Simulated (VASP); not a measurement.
Write the native input for VASP 6.6.1 that does the following.

```
Task                   : single point
Functional             : PBE
Potentials or basis    : VASP PAW PBE potentials, release 64 (Hf_pv, O)
Cutoff                 : 520 eV
k mesh                 : 1 × 1 × 1
Occupations            : fermi-dirac, width 0.01 eV
Spin                   : no spin polarisation
Dipole correction      : no
Further INCAR settings : ALGO = Normal; EDIFF = 1e-06; NBANDS = 102
```

The structure of Hf8O15 (a cell with a defect) lies in POSCAR:

```
Hf8O15
1.0
   -3.6047748000      3.6047748000      5.2647067900
    3.6047748000     -3.6047748000      5.2647067900
    3.6047748000      3.6047748000     -5.2647067900
Hf O
8 15
Direct
   -0.0035229393     -0.0244727917      0.4424652270
   -0.0493204319      0.4684053911     -0.0488077646
    0.4594437085     -0.0295785184     -0.0262937369
    0.4986358594      0.4717444430      0.4422014102
   -0.0185069419     -0.0449445157     -0.0324096529
   -0.0184528823      0.5028020099      0.4494115693
    0.4952530720     -0.0044044933      0.4713836770
    0.4673276699      0.4580183505     -0.0502330964
    0.1554483322      0.3134529321      0.8397703513
    0.1237059890      0.8289711279      0.2144447415
    0.6228047196      0.3243690170      0.2103342212
    0.4312422479      0.0026145011      0.7101954053
    0.5199952962      0.6826159958      0.3264927951
    1.0281291384      0.1928040024      0.3497480619
    0.8700044955      0.6007198511      0.7141834491
    0.1919854220      0.5102535702      0.3358356811
    0.0889344761      0.8810788287      0.7124711369
    0.5855844397      0.3848870202      0.7131236048
    0.7022883080      1.0337933440      0.3669438657
    0.3319455533      0.1156464658      0.2161764724
    0.3130821118      0.6462866992      0.8400892339
    0.8299689406      0.1529456492      0.8549667236
    0.8309125513      0.6109522087      0.2085077548
```

These files were run (other wordings do the same):

INCAR

```
PREC     = Accurate       # precision mode
ENCUT    = 520            # plane-wave cutoff, eV
EDIFF    = 1E-6           # SCF threshold, eV
ISMEAR   = -1             # smearing method
SIGMA    = 0.01           # smearing width, eV
LREAL    = F              # projectors in reciprocal space
LASPH    = T              # aspherical terms in the spheres
NELM     = 120            # most SCF steps
ALGO     = Normal         # electronic algorithm
ISIF     = 2              # what is computed and relaxed
LWAVE    = F              # write WAVECAR
LCHARG   = F              # write CHGCAR
GGA      = PE             # functional
NBANDS   = 102            # bands
GGA_COMPAT= F
```

KPOINTS

```
Automatic mesh
0
Gamma
  1 1 1
```

Potentials or basis: VASP PAW PBE potentials, release 64 (Hf_pv, O).

Run with:

```sh
$ cat potpaw_PBE.64/Hf_pv/POTCAR potpaw_PBE.64/O/POTCAR > POTCAR
$ mpirun -np 1 vasp_gam > vasp.out
```

It gave:

The pressure is -2.5 GPa and the largest force is 1.584 eV/Å.

Caveat: the k points lie up to 1.06 Å⁻¹ apart.

Wall time 2.3 min on 1 thread of Intel Xeon 8259CL, with other jobs on the host, peak memory 0.4 GiB.
